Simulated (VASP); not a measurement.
# BaMn2Bi2: structure and properties in VASP, part 2 of 3

Aim: relax BaMn2Bi2 with PBEsol, compute its properties on that cell and hold them against experiment. The start is a computed cell from the Materials Project.

VASP 6.6.1, plane waves and PAW; the level of theory is named at each step.

Still holding for the runs below: The magnetic order is the lowest of the few collinear ones that converged above; longer or canted patterns were not tried.

So far, gap on the k-mesh (eV): step 3 (magnetic order: antiferromagnetic within the cell) 0.143; step 8 (full relaxation (PBEsol)) 0.0222.

### Step 10. Density, ELF and potential (PBEsol)

A single point on the relaxed cell gives a clean self-consistent state, with density, ELF and potential written out.

Contents of INCAR:

```
SYSTEM = BaMn2Bi2
PREC = Accurate
ENCUT = 400
EDIFF = 1E-06
NELM = 100
ISMEAR = 1
SIGMA = 0.2
LREAL = .FALSE.
ALGO = Normal
GGA = PS
NBANDS = 43
ISPIN = 2
MAGMOM = 0 3.84 -3.84 0 0
LASPH = .TRUE.
LMAXMIX = 4
LORBIT = 11
LWAVE = .FALSE.
LCHARG = .TRUE.
ISIF = 2
LELF = .TRUE.
LVHAR = .TRUE.
```

Contents of POSCAR:

```
BaMn2Bi2
1.0
   -4.3976652762      0.0000000000      0.0000000000
    0.0000000000      4.3976652762      0.0000000000
    2.1988326381     -2.1988326381     -7.0417049260
Ba Mn Bi
1 2 2
Direct
    0.0000000000      0.0000000000      0.0000000000
    0.2500000000      0.7500000000      0.5000000000
    0.7500000000      0.2500000000      0.5000000000
    0.6330885099      0.6330885099      0.2661770199
    0.3669114901      0.3669114901      0.7338229801
```

Contents of KPOINTS:

```
Automatic mesh
0
Gamma
5 5 5
0 0 0
```

The projector-augmented-wave data sets are Ba_sv, Mn_pv and Bi_d (PBE family, release 64).

Launch:

```sh
$ mpirun -np 8 vasp_std
```

It took 24 s on 8 MPI ranks of Intel Xeon 6975P-C (Granite Rapids), shared host; peak memory 1.2 GiB; 3 min of CPU time.

With spin, VASP writes an ELF for each channel.

This step gave:

```
SCF cycles   : 15
bands        : 48
Fermi energy : 6.041 eV
pressure     : -0.01432 GPa
```

Valence electrons inside each PAW sphere by angular momentum. Sphere charges, by row:

```tsv
atom	s (e)	p (e)	d (e)	tot (e)
Ba1	2.006	5.577	0.32	7.904
Mn2	0.274	6.207	4.999	11.48
Mn3	0.274	6.207	4.999	11.48
Bi4	1.434	1.705	9.907	13.05
Bi5	1.434	1.705	9.907	13.05
```

Spin density in the ac plane of the conventional cell at fractional y = 0.000, with atoms of Ba and Mn and Bi within 0.2 Å of it.

Ten even steps from '_' (-4.3 e/Å³) to '@' (4.3 e/Å³), each cell a mean:
```
============++++============
========++++++++++++========
============================
============================
============================
==========--..__::==========
============::..--==========
==++++================++++==
====++++++========++++++====
====++++++++++++++++++++====
====++++++++++++++++++++++==
============================
============================
============================
++++====================++++
==++======++++++++++======++
======++++++++++++++++======
==++++++++**%%@@##++++++++==
==++++++++++##%%**++++++++==
==++++++++++++++++++++++++==
====++++++++++++++++++++====
============================
============================
============================
```
Columns run along a (4.4 Å), rows up along c (14.1 Å), edges of the conventional cell, whose origin can differ from the input's. Atoms in or near the plane, at fractional coordinates: Ba at (0.00, 0.00), Mn at (0.50, 0.25), Mn at (0.50, 0.75), Bi at (0.00, 0.37), Bi at (0.00, 0.63).

ELF of up spins in the ac plane of the conventional cell at fractional y = 0.000, with atoms of Ba and Mn and Bi within 0.2 Å of it. It is the smooth field of the valence electrons, not physical close to the nuclei.

Ten even steps from '_' (0.03) to '@' (0.86), each cell a mean:
```
%%@@@@%%--________..**@@@@%%
@@%%##--..__________..++%%@@
....______....::....______..
______................______
..............::............
----::....::..__::::....::--
======::..::....::::::--====
==++++==--::......::==++++==
--::++++++==::::--==++++--::
--==****++==::..--++++**++--
++++++++==::..__..--++++++++
----::::..________....::----
====----::..______..::--====
++****++++--....::==++++**++
----++**++==::::--++++**==--
::::++++++--::..::==++++==::
++++++==::..::::..::--==++++
====--::..::..__::::..--====
::::::....::....::::....::::
__........................__
________....::::......______
==--..____........____..::--
@@@@%%++..__________--##@@@@
**%%@@@@==________::##@@@@##
```
Columns run along a (4.4 Å), rows up along c (14.1 Å), edges of the conventional cell, whose origin can differ from the input's. Atoms in or near the plane, at fractional coordinates: Ba at (0.00, 0.00), Mn at (0.50, 0.25), Mn at (0.50, 0.75), Bi at (0.00, 0.37), Bi at (0.00, 0.63).

Electrostatic potential energy in the ac plane of the conventional cell at fractional y = 0.000, with atoms of Ba and Mn and Bi within 0.2 Å of it. With pseudopotentials it is smooth inside the atoms' cores, unlike the true potential.

Values in eV, 24 rows by 14 columns, each cell a mean:
```
-28 -24 -17 -11  -5  -1   1   1   0  -2  -7 -13 -20 -26
-13 -12  -8  -5  -1   1   2   2   2   0  -3  -6 -10 -13
 -2  -2   0   1   2   2   3   3   2   2   1   0  -1  -2
  2   2   3   2   2   1   1   0   1   2   2   2   2   2
  3   3   3   1  -2 -11 -20 -23 -17  -7   0   2   3   3
  3   3   2  -1 -15 -35 -49 -52 -44 -26  -6   0   2   3
 -5  -3  -2  -2 -12 -31 -43 -46 -38 -22  -6  -2  -2  -4
-59 -47 -23  -6  -3  -6 -11 -13  -9  -4  -4 -12 -35 -55
-83 -82 -57 -18  -2   1   1   2   1   0  -6 -34 -74 -83
-76 -66 -38 -10  -1   2   3   3   2   1  -3 -20 -53 -73
-15 -10  -4   0   1   2   2   2   2   2   1  -1  -6 -13
  1   2   2   2   2   1   1   1   1   2   2   2   2   1
  0   0   1   2   2   2   1   1   1   2   2   1   1   0
-32 -23  -9  -2   1   2   2   2   2   1   0  -4 -15 -28
-83 -77 -49 -14  -1   2   3   3   2   0  -5 -28 -65 -81
-83 -79 -52 -16  -2   0   0   0   0  -1  -6 -30 -68 -82
-39 -29 -13  -4  -4 -12 -21 -23 -17  -7  -3  -7 -20 -35
 -1   0   0  -2 -15 -35 -49 -52 -44 -26  -7  -1   0   0
  3   3   2  -1 -11 -30 -43 -46 -38 -22  -5   1   3   3
  3   3   3   2   0  -5 -11 -13  -8  -3   1   2   3   3
  2   2   2   2   2   2   2   2   2   2   2   2   2   2
 -5  -4  -2   0   1   2   3   3   2   2   1  -1  -3  -5
-17 -15 -11  -7  -2   0   2   2   1  -1  -4  -9 -13 -16
-32 -26 -18 -11  -6  -1   1   1   0  -3  -8 -14 -22 -30
```
Columns run along a (4.4 Å; values clipped at the 3rd and 97th percentile), rows up along c (14.1 Å), edges of the conventional cell, whose origin can differ from the input's. Atoms in or near the plane, at fractional coordinates: Ba at (0.00, 0.00), Mn at (0.50, 0.25), Mn at (0.50, 0.75), Bi at (0.00, 0.37), Bi at (0.00, 0.63).

In this run the pressure is -0.01 GPa, small enough to go on.

### Step 11. Band structure (PBEsol)

Levels along the symmetry lines show where the bands peak and cross; KPOINTS_OPT computes them in the converged potential.

Contents of INCAR:

```
SYSTEM = BaMn2Bi2
PREC = Accurate
ENCUT = 400
EDIFF = 1E-06
NELM = 100
ISMEAR = 1
SIGMA = 0.2
LREAL = .FALSE.
ALGO = Normal
GGA = PS
NBANDS = 52
ISPIN = 2
MAGMOM = 0 3.692 -3.692 0 0
LASPH = .TRUE.
LMAXMIX = 4
LORBIT = 11
LWAVE = .FALSE.
LCHARG = .FALSE.
KPAR = 8
```

POSCAR is that of step 10.

KPOINTS is that of step 10.

Contents of KPOINTS_OPT:

```
Line mode
16
Line-mode
Reciprocal
  0.00000000   0.00000000   0.00000000 GAMMA
  0.50000000   0.50000000  -0.50000000 X

  0.50000000   0.50000000  -0.50000000 X
  0.54875270   0.45124730  -0.50000000 Y

  0.54875270   0.45124730  -0.50000000 Y
  0.54875270   0.00000000  -0.27437635 S

  0.54875270   0.00000000  -0.27437635 S
  0.00000000   0.00000000   0.00000000 GAMMA

  0.00000000   0.00000000   0.00000000 GAMMA
  0.00000000   0.00000000   0.50000000 Z

  0.00000000   0.00000000   0.50000000 Z
  0.45124730   0.00000000   0.27437635 S1

  0.45124730   0.00000000   0.27437635 S1
  0.50000000   0.00000000   0.00000000 N

  0.50000000   0.00000000   0.00000000 N
  0.50000000   0.50000000  -0.25000000 P

  0.50000000   0.50000000  -0.25000000 P
  0.45124730   0.45124730   0.04875270 Y1

  0.45124730   0.45124730   0.04875270 Y1
  0.00000000   0.00000000   0.50000000 Z

  0.50000000   0.50000000  -0.50000000 X
  0.50000000   0.50000000  -0.25000000 P
```

Launch:

```sh
$ mpirun -np 8 vasp_std
```

Run time: 1.8 min. Hardware: 8 MPI ranks; peak memory 3.5 GiB; 14 min of CPU time.

Spin-orbit coupling is off here; with elements this heavy it splits and shifts levels by tenths of an eV or more. The cell is typed on its shortest vectors, so the axes of tensors and the coordinates of k-points follow the printed cell and not the standard setting.

This step gave:

| Quantity | Value |
| --- | --- |
| bands | 52 |
| pressure | -0.01914 GPa |

Both spin channels agree. Electronic bands along the path, in eV, zero at the Fermi level; # counts the bands kept:

```tsv
point	#8	#9	#10	#11	#12	#13	#14	#15
Γ	-1.71	-0.28	-0.28	0.00	0.20	0.41	1.07	1.45
0.47 of the way	-2.04	-1.40	-1.36	-0.05	0.42	0.73	1.04	1.20
X	-2.52	-1.98	-1.95	-1.12	0.09	0.54	0.93	1.10
0.47 of the way	-2.50	-1.98	-1.95	-1.14	0.10	0.55	0.93	1.11
Y	-2.45	-1.97	-1.96	-1.18	0.14	0.55	0.94	1.14
0.47 of the way	-2.00	-1.72	-1.66	-1.00	0.48	0.68	0.91	1.11
S	-1.70	-1.27	-0.81	-0.60	0.45	0.79	0.96	1.43
0.47 of the way	-1.74	-1.29	-0.64	-0.35	0.54	0.72	1.23	1.40
Γ	-1.71	-0.28	-0.28	0.00	0.20	0.41	1.07	1.45
0.47 of the way	-1.66	-0.58	-0.28	-0.28	0.04	0.56	1.07	1.08
Z	-1.60	-1.60	-0.27	-0.27	0.04	0.17	1.07	1.24
0.47 of the way	-1.55	-1.36	-0.84	-0.33	0.48	0.72	1.07	1.35
S1	-1.70	-1.27	-0.81	-0.60	0.45	0.79	0.96	1.43
0.53 of the way	-1.72	-1.21	-0.83	-0.67	0.41	0.79	0.99	1.38
N	-1.70	-1.18	-0.87	-0.71	0.39	0.79	1.01	1.35
0.47 of the way	-1.91	-1.70	-1.66	-0.83	0.49	0.62	0.89	1.12
P	-2.41	-2.13	-1.87	-1.28	0.37	0.39	0.90	1.11
0.53 of the way	-2.45	-2.06	-1.91	-1.19	0.19	0.51	0.92	1.11
Y1	-2.45	-1.97	-1.96	-1.18	0.14	0.55	0.94	1.14
0.47 of the way	-1.91	-1.70	-1.38	-0.87	0.63	0.64	1.20	1.25
Z	-1.60	-1.60	-0.27	-0.27	0.04	0.17	1.07	1.24
jump to X	-2.52	-1.98	-1.95	-1.12	0.09	0.54	0.93	1.10
0.53 of the way	-2.45	-2.08	-1.89	-1.21	0.21	0.50	0.91	1.10
P	-2.41	-2.13	-1.87	-1.28	0.37	0.39	0.90	1.11
```

Of the projections kept (Ba, Mn, Bi), the largest for each band there; the rest of the weight can lie on other orbitals:

```tsv
point	#8	#9	#10	#11	#12	#13	#14	#15
Γ	Bi 0.64	Mn 0.72	Mn 0.72	Mn 0.84	Ba 0.87	Mn 0.92	Mn 1.00	Bi 0.60
X	Mn 0.91	Mn 0.87	Mn 0.68	Bi 0.74	Mn 0.89	Mn 0.93	Mn 0.97	Mn 0.98
Y	Mn 0.78	Mn 0.86	Mn 0.72	Bi 0.68	Mn 0.88	Mn 0.93	Mn 0.97	Mn 0.97
S	Mn 0.74	Mn 0.57	Mn 0.63	Mn 0.75	Mn 0.56	Mn 0.97	Mn 0.74	Mn 0.77
Γ	Bi 0.64	Mn 0.72	Mn 0.72	Mn 0.84	Ba 0.87	Mn 0.92	Mn 1.00	Bi 0.60
Z	Bi 0.64	Bi 0.64	Mn 0.68	Mn 0.68	Ba 0.45	Mn 0.86	Mn 1.00	Mn 0.81
```

At the points sampled the bands stay 0.01 eV apart, which the smearing bridges, so the run fills both edges in part.

### Step 12. Density of states (PBEsol)

A density of states needs more k-points than a total energy; ISMEAR = -5 takes tetrahedra, and LORBIT projects the states on the PAW spheres. The mesh is finer than in the run before.

Edit INCAR of step 11 so:

```diff
@@ -5,3 +5,3 @@
 NELM = 100
-ISMEAR = 1
+ISMEAR = -5
 SIGMA = 0.2
@@ -19 +19,2 @@
 KPAR = 8
+NEDOS = 2001
```

POSCAR is that of step 11.

Contents of KPOINTS:

```
Automatic mesh
0
Gamma
8 8 8
0 0 0
```

Launch:

```sh
$ mpirun -np 8 vasp_std
```

It took 60 s on 8 MPI ranks; peak memory 4.5 GiB.

With tetrahedra the forces and stress of a metal are not exact derivatives of the energy.

This step gave:

| Property | Result |
| --- | --- |
| SCF cycles | 16 |
| irreducible k-points | 59 |
| free energy (TOTEN) | -30.87 eV |
| Fermi energy | 6.048 eV |
| pressure | 0.05401 GPa |
| DOS at the Fermi level | 0.004160 states/eV/cell |

The density of states has structure finer than the step of the table below, so its rows give means over 0.5 eV, whole bins alone (the curve runs from -12.0 to 2.80 eV). Peaks (eV: height): total -3.09: 11.2, -2.79: 11.9, 0.50: 11.3, 1.10: 11.3; Mn d -3.19: 6.63, -2.79: 7.41, -2.49: 7.25, 1.10: 8.24; Bi p -4.38: 1.25, -3.38: 1.98, -3.09: 1.76, -1.69: 1.19; Ba d 0.50: 0.843, 1.20: 0.502, 1.50: 0.347, 2.20: 0.742; Mn s -10.86: 0.104, -4.48: 0.671, 1.20: 0.106.

States under -12.0 eV and over 2.8 eV are left out; both spin channels agree and are summed. The density of states by energy, zero at the Fermi level; means over each step; 7 of 9 lines; values in states/eV/cell:

```tsv
energy (eV)	total	Mn d	Bi p	Ba d	Mn s	Mn p	Bi s
-11.5	0.647	0.00205	0.00205	1.5e-4	0.0281	0.00221	0.386
-11.0	4.33	0.0524	0.0107	0.00913	0.0803	0.0427	2.82
-10.5	3.03	0.0557	0.00834	0.00556	0.0148	0.0425	2.10
-10.0	0	0	0	0	0	0	0
-9.5	0	0	0	0	0	0	0
-9.0	0	0	0	0	0	0	0
-8.5	0	0	0	0	0	0	0
-8.0	0	0	0	0	0	0	0
-7.5	0	0	0	0	0	0	0
-7.0	0	0	0	0	0	0	0
-6.5	0	0	0	0	0	0	0
-6.0	0	0	0	0	0	0	0
-5.5	0	0	0	0	0	0	0
-5.0	0.0539	0.00521	0.0117	7.2e-4	0.00544	1.2e-4	0.00127
-4.5	3.24	0.335	0.692	0.0387	0.360	0.0323	0.0545
-4.0	3.55	0.662	0.723	0.0289	0.288	0.0556	0.0473
-3.5	4.76	2.15	0.815	0.0498	0.0681	0.0702	0.0197
-3.0	9.35	5.64	1.09	0.0781	0.0408	0.144	0.0201
-2.5	6.48	4.29	0.508	0.0577	0.0586	0.0806	0.0417
-2.0	4.82	2.11	0.751	0.0924	0.0468	0.135	0.0265
-1.5	4.64	1.79	0.873	0.118	0.0266	0.130	0.0263
-1.0	3.86	1.42	0.732	0.0929	0.0290	0.133	0.0429
-0.5	2.95	1.29	0.552	0.0670	0.0130	0.0762	0.0175
0.0	0.620	0.324	0.0682	0.0286	0.00236	0.00729	0.00264
0.5	6.95	4.04	0.170	0.476	0.0340	0.0544	0.0199
1.0	7.19	4.93	0.216	0.311	0.0449	0.0442	0.0316
1.5	4.65	2.60	0.241	0.313	0.0505	0.0813	0.0550
2.0	3.29	1.31	0.313	0.425	0.0242	0.0618	0.0434
2.5	3.43	0.754	0.156	0.755	0.0915	0.0495	0.146
```

The finer mesh and the other smearing move the Fermi level by +0.01 eV from the 5×5×5 run, a small shift, which tests the Fermi level alone. Of the states within 0.3 eV of the Fermi level, the largest shares in the PAW spheres are Mn d 51 % and Bi p 14 %. The rest lies in smaller channels or between the spheres.

### Step 13. Volume scan with PBEsol, volume scale 0.94

An equation of state needs energies on both sides of the minimum, all on one mesh and cutoff.

Edit INCAR of step 12 so:

```diff
@@ -5,3 +5,3 @@
 NELM = 100
-ISMEAR = -5
+ISMEAR = 1
 SIGMA = 0.2
@@ -10,3 +10,3 @@
 GGA = PS
-NBANDS = 52
+NBANDS = 43
 ISPIN = 2
@@ -19,2 +19,2 @@
 KPAR = 8
-NEDOS = 2001
+ISIF = 2
```

Edit POSCAR of step 12 so:

```diff
@@ -2,5 +2,5 @@
 1.0
-   -4.3976652762      0.0000000000      0.0000000000
-    0.0000000000      4.3976652762      0.0000000000
-    2.1988326381     -2.1988326381     -7.0417049260
+   -4.3078918153      0.0000000000      0.0000000000
+    0.0000000000      4.3078918153      0.0000000000
+    2.1539459077     -2.1539459077     -6.8979563272
 Ba Mn Bi
```

Contents of KPOINTS:

```
Automatic mesh
0
Gamma
5 5 5
0 0 0
```

Launch:

```sh
$ mpirun -np 8 vasp_std
```

The job ended after 20 s (8 MPI ranks; peak memory 2.5 GiB).

The scan keeps the cell's shape and the fractional positions fixed.

Numbers from this step:

| Quantity | Value |
| --- | --- |
| bands | 43 |
| irreducible k-points | 18 |
| free energy (TOTEN) | -30.76 eV |
| energy at zero smearing | -30.76 eV |
| Fermi energy | 6.580 eV |
| pressure | 3.203 GPa |

Spin moment in the PAW sphere by atom:

```tsv
atom	spin moment in the PAW sphere (μB)
Ba1	0.00
Mn2	3.54
Mn3	-3.54
Bi4	0.00
Bi5	0.00
```

Force by atom:

```tsv
atom	x (eV/Å)	y (eV/Å)	z (eV/Å)	size
Ba1	0.000	0.000	0.000	0.000
Mn2	0.000	0.000	0.000	0.000
Mn3	0.000	0.000	0.000	0.000
Bi4	0.000	0.000	0.239	0.239
Bi5	0.000	0.000	-0.239	0.239
```

The pressure here is 3.20 GPa.

### Step 14. Volume scan with PBEsol, volume scale 0.96

INCAR is that of step 13.

Edit POSCAR of step 13 so:

```diff
@@ -2,5 +2,5 @@
 1.0
-   -4.3078918153      0.0000000000      0.0000000000
-    0.0000000000      4.3078918153      0.0000000000
-    2.1539459077     -2.1539459077     -6.8979563272
+   -4.3382300812      0.0000000000      0.0000000000
+    0.0000000000      4.3382300812      0.0000000000
+    2.1691150406     -2.1691150406     -6.9465350849
 Ba Mn Bi
```

KPOINTS is that of step 13.

Launch:

```sh
$ mpirun -np 8 vasp_std
```

The job ended after 23 s (8 MPI ranks; peak memory 2.5 GiB; 2.9 min of CPU time).

Numbers from this step:

```yaml
free_energy_toten: -30.81 eV
energy_at_zero_smearing: -30.81 eV
fermi_energy: 6.393 eV
pressure: 2.021 GPa
```

Spin moment in the PAW sphere by atom:

```tsv
atom	spin moment in the PAW sphere (μB)
Ba1	0.00
Mn2	3.60
Mn3	-3.60
Bi4	0.00
Bi5	0.00
```

Force by atom:

```tsv
atom	x (eV/Å)	y (eV/Å)	z (eV/Å)	size
Ba1	0.000	0.000	0.000	0.000
Mn2	0.000	0.000	0.000	0.000
Mn3	0.000	0.000	0.000	0.000
Bi4	0.000	0.000	0.153	0.153
Bi5	0.000	0.000	-0.153	0.153
```

The pressure falls from 3.20 to 2.02 GPa.

The run ends at a pressure of 2.02 GPa, with forces up to 0.15 eV/Å.

### Step 15. Volume scan with PBEsol, volume scale 0.98

INCAR is that of step 14.

Edit POSCAR of step 14 so:

```diff
@@ -2,5 +2,5 @@
 1.0
-   -4.3382300812      0.0000000000      0.0000000000
-    0.0000000000      4.3382300812      0.0000000000
-    2.1691150406     -2.1691150406     -6.9465350849
+   -4.3681498548      0.0000000000      0.0000000000
+    0.0000000000      4.3681498548      0.0000000000
+    2.1840749274     -2.1840749274     -6.9944437374
 Ba Mn Bi
```

KPOINTS is that of step 14.

Launch:

```sh
$ mpirun -np 8 vasp_std
```

Wall time 19 s (8 MPI ranks); peak memory 2.4 GiB; 2.4 min of CPU time.

The pressure falls from 2.02 to 0.96 GPa.

The run ends at a pressure of 0.96 GPa, with forces up to 0.075 eV/Å.

### Step 16. Volume scan with PBEsol, volume scale 1

INCAR is that of step 15.

Edit POSCAR of step 15 so:

```diff
@@ -2,5 +2,5 @@
 1.0
-   -4.3681498548      0.0000000000      0.0000000000
-    0.0000000000      4.3681498548      0.0000000000
-    2.1840749274     -2.1840749274     -6.9944437374
+   -4.3976652762      0.0000000000      0.0000000000
+    0.0000000000      4.3976652762      0.0000000000
+    2.1988326381     -2.1988326381     -7.0417049260
 Ba Mn Bi
```

KPOINTS is that of step 15.

Launch:

```sh
$ mpirun -np 8 vasp_std
```

Wall time 22 s (8 MPI ranks); peak memory 2.7 GiB.

Spin moment in the PAW sphere by atom:

```tsv
atom	spin moment in the PAW sphere (μB)
Ba1	0.00
Mn2	3.69
Mn3	-3.69
Bi4	0.00
Bi5	0.00
```

The pressure falls from 0.96 to 0.03 GPa.

The run ends at a pressure of 0.03 GPa, with forces up to 0.0016 eV/Å.

### Step 17. Volume scan with PBEsol, volume scale 1.02

INCAR is that of step 16.

Edit POSCAR of step 16 so:

```diff
@@ -2,5 +2,5 @@
 1.0
-   -4.3976652762      0.0000000000      0.0000000000
-    0.0000000000      4.3976652762      0.0000000000
-    2.1988326381     -2.1988326381     -7.0417049260
+   -4.4267897361      0.0000000000      0.0000000000
+    0.0000000000      4.4267897361      0.0000000000
+    2.2133948680     -2.2133948680     -7.0883400925
 Ba Mn Bi
```

KPOINTS is that of step 16.

Launch:

```sh
$ mpirun -np 8 vasp_std
```

The job ended after 32 s (8 MPI ranks; peak memory 2.5 GiB).

The pressure falls from 0.03 to -0.86 GPa.

The run ends at a pressure of -0.86 GPa, with forces up to 0.065 eV/Å.

### Step 18. Volume scan with PBEsol, volume scale 1.04

INCAR is that of step 17.

Edit POSCAR of step 17 so:

```diff
@@ -2,5 +2,5 @@
 1.0
-   -4.4267897361      0.0000000000      0.0000000000
-    0.0000000000      4.4267897361      0.0000000000
-    2.2133948680     -2.2133948680     -7.0883400925
+   -4.4555359294      0.0000000000      0.0000000000
+    0.0000000000      4.4555359294      0.0000000000
+    2.2277679647     -2.2277679647     -7.1343695647
 Ba Mn Bi
```

KPOINTS is that of step 17.

Launch:

```sh
$ mpirun -np 8 vasp_std
```

Wall time 25 s (8 MPI ranks); peak memory 2.5 GiB; 3.2 min of CPU time.

The pressure falls from -0.86 to -1.64 GPa.

The run ends at a pressure of -1.64 GPa, with forces up to 0.13 eV/Å.

### Step 19. Volume scan with PBEsol, volume scale 1.06

A prediction first. A parabola through the 6 pressures of evenly scaled cells so far, P = 0.01 -45.6 t +95 t² GPa with t = ln(V/V₁) and V₁ the volume at scale 1, gives -2.32 GPa at t = +0.0583.

INCAR is that of step 18.

Edit POSCAR of step 18 so:

```diff
@@ -2,5 +2,5 @@
 1.0
-   -4.4555359294      0.0000000000      0.0000000000
-    0.0000000000      4.4555359294      0.0000000000
-    2.2277679647     -2.2277679647     -7.1343695647
+   -4.4839159043      0.0000000000      0.0000000000
+    0.0000000000      4.4839159043      0.0000000000
+    2.2419579522     -2.2419579522     -7.1798126343
 Ba Mn Bi
```

KPOINTS is that of step 18.

Launch:

```sh
$ mpirun -np 8 vasp_std
```

The job ended after 27 s (8 MPI ranks; peak memory 2.6 GiB).

(Continued in part 3 of 3.)

[Lines on the potential files, build, host, timing and source positions are cut from VASP's logs without a mark.]

[Logs are printed without paths, hosts, clocks, repeated set-up lines and the standing remarks that a program may print on its own settings, such as how far it seeks lower states.]

[Hosts, paths, dates, database ids (printed as entryN), source tags and the programs' standing remarks are cut or masked in the printed files.]

[A measured line is paired with the nearest computed mode of its activity, which favours agreement.]

[In band tables of VASP the shares of atoms and orbitals are scaled to a sum of 1 inside the atoms' spheres.]
